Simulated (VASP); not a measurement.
# Settings for C: self-consistent run

C, Cm (no. 8), 4 atoms in the cell. OptB86b-vdW; PAW potentials C (PBE set). VASP 6.6.1. The cell is changed on purpose: last atom moved by 0.08 Å along z, cell strained by -1.0% along z.

Wanted: energy within 0.5 meV/atom.

What the run is for: energy; Accuracy asked: tight.

POSCAR:
```
C
1.0
    1.2280479700     -2.1270618200      0.0000000000
    1.2280479700      2.1270618200      0.0000000000
    0.0000000000      0.0000000000      7.1015350824
C
4
Direct
    0.9166205400      0.0833794600      0.7531376000
    0.4166205400      0.5833794600      0.2468624000
    0.0833794600      0.9166205400      0.2468624000
    0.5833794600      0.4166205400      0.7642901200
```

The series start from Plane-wave cutoff (eV): 520; k-point mesh: 10 × 10 × 3; Precision mode (PREC): Accurate; Electronic threshold (eV): 1e-6; Bands in all (NBANDS): 20; Aspherical gradient terms in the spheres (LASPH): yes; Electronic algorithm: ALGO=Normal; Use of symmetry (ISYM): defaults; Placing of the Fermi level (EFERMI): EFERMI=MIDGAP. Each series keeps the choices made before it, and each single choice may use up half of a tolerance.

## Plane-wave cutoff (eV)

| Plane-wave cutoff (eV) | Energy less reference (meV/atom) | SCF iterations | Time (s) |
|---|---|---|---|
| 320 | -22.42 | 12 | 14 |
| 400 | 2.31 | 12 | 19 |
| 460 | 7.90 | 12 | 27 |
| 520 | 9.65 | 12 | 29 |
| 600 | 7.33 | 12 | 40 |
| 700 | 2.59 | 12 | 59 |
| 840 (reference) | 0.00 | 12 | 76 |

Chosen: 840; the next looser run is off by more than half of the tolerance, so convergence isn't shown beyond this value.

## k-point mesh

| k-point mesh | Energy less reference (meV/atom) | SCF iterations | Time (s) |
|---|---|---|---|
| 3 × 3 × 1 | 237.37 | 14 | 68 |
| 4 × 4 × 2 | -15.70 | 12 | 50 |
| 5 × 5 × 2 | 11.27 | 12 | 57 |
| 7 × 7 × 2 | -5.58 | 12 | 52 |
| 8 × 8 × 3 | 0.06 | 12 | 60 |
| 10 × 10 × 3 | -1.68 | 12 | 76 |
| 13 × 13 × 4 | -0.57 | 12 | 85 |
| 16 × 16 × 5 | -0.19 | 12 | 128 |
| 20 × 20 × 6 (reference) | 0.00 | 12 | 214 |

Chosen: 16 × 16 × 5, the loosest value from which every tighter one stays within half of the tolerance.

## Precision mode (PREC)

| Precision mode (PREC) | Energy less reference (meV/atom) | SCF iterations | Time (s) |
|---|---|---|---|
| SingleN | -0.11 | 12 | 70 |
| Normal | 0.00 | 12 | 97 |
| Accurate (reference) | 0.00 | 12 | 128 |

Chosen: SingleN.

## Electronic threshold (eV)

| Electronic threshold (eV) | Energy less reference (meV/atom) | SCF iterations | Time (s) |
|---|---|---|---|
| 0.001 | 0.00 | 10 | 56 |
| 0.0001 | 0.00 | 10 | 49 |
| 1e-5 | 0.00 | 12 | 71 |
| 1e-6 | 0.00 | 12 | 70 |
| 1e-7 | 0.00 | 13 | 72 |
| 1e-8 (reference) | 0.00 | 16 | 78 |

Chosen: 0.001.

## Bands in all (NBANDS)

| Bands in all (NBANDS) | Energy less reference (meV/atom) | SCF iterations | Time (s) |
|---|---|---|---|
| 9 | 0.05 | 9 | 24 |
| 10 | 0.05 | 9 | 32 |
| 12 | 0.04 | 9 | 35 |
| 14 | 0.00 | 10 | 34 |
| 20 | 0.00 | 10 | 56 |
| 32 (reference) | 0.00 | 10 | 69 |

Chosen: 9.

## Aspherical gradient terms in the spheres (LASPH)

| Aspherical gradient terms in the spheres (LASPH) | Energy less reference (meV/atom) | SCF iterations | Time (s) |
|---|---|---|---|
| yes | 0.00 | 9 | 24 |
| no | -0.14 | 9 | 22 |

Chosen: yes; no other choice that stays within half of the tolerance saves 30 % of the time.

## Electronic algorithm

| Electronic algorithm | Energy less reference (meV/atom) | SCF iterations | Time (s) |
|---|---|---|---|
| ALGO=Normal | 0.00 | 9 | 24 |
| ALGO=Fast | -0.16 | 11 | 27 |
| ALGO=VeryFast | 9.11 | 16 | 35 |
| ALGO=All ISEARCH=1 | 0.06 | 11 | 31 |
| ALGO=All ISEARCH=0 | 0.06 | 11 | 28 |
| ALGO=Damped TIME=0.4 | 3.93 | 26 | 49 |
| ALGO=Damped TIME=0.1 | 4.08 | 40 | 72 |

Chosen: ALGO=Normal.

All of these runs have EDIFF = 0.001, as chosen above.

## Use of symmetry (ISYM)

| Use of symmetry (ISYM) | Energy less reference (meV/atom) | SCF iterations | Time (s) |
|---|---|---|---|
| defaults | 0.00 | 9 | 24 |
| ISYM=1 | 0.00 | 9 | 23 |
| ISYM=0 | 0.00 | 9 | 38 |
| ISYM=-1 | 0.00 | 9 | 78 |

Chosen: defaults.

## Placing of the Fermi level (EFERMI)

| Placing of the Fermi level (EFERMI) | Energy less reference (meV/atom) | SCF iterations | Time (s) |
|---|---|---|---|
| EFERMI=MIDGAP | 0.00 | 9 | 24 |
| EFERMI=LEGACY | 0.00 | 9 | 22 |

Chosen: EFERMI=MIDGAP.

## All choices together

| Input | Energy less reference (meV/atom) | Time (s) |
|---|---|---|
| the program's defaults (naive) | 20.94 | 6.5 |
| chosen settings | -0.26 | 24 |
| reference settings throughout | 0.00 | 324 |

The chosen settings stay within the tolerance of the reference run, but the reference itself isn't shown to be converged in: Plane-wave cutoff (eV).

## The input

INCAR:
```
AGGAC = 0.0 ; ALGO = Normal
EDIFF = 0.001 ; EFERMI = MIDGAP
ENCUT = 840 ; GGA = MK
GGA_COMPAT = False ; ISIF = 2
ISMEAR = 0 ; KPAR = 2
LASPH = True ; LCHARG = False
LREAL = False ; LUSE_VDW = True
LWAVE = False ; NBANDS = 9
NELM = 120 ; PARAM1 = 0.1234
PARAM2 = 1.0 ; PREC = SingleN
SIGMA = 0.03
```

KPOINTS:
```
Automatic mesh
0
Gamma
  16 16 5
  0 0 0
```

Commands:
```
cat potpaw_PBE.64/C/POTCAR > POTCAR
mpirun -np 2 vasp_std > vasp.out
```

The chosen input took VASP 6.6.1 24 s on 2 cores (Intel Xeon Platinum 8559C (Emerald Rapids)), a shared host.

## An input that fails: mixing far too strong

VASP's message: ERROR FEXCP: supplied Exchange-correletion table is too small, maximal index : 5557.

Changes against the starting input:
```
- NELM = 120
+ NELM = 55
+ IMIX = 1
+ AMIX = 2.5
+ BMIX = 0.0001
```
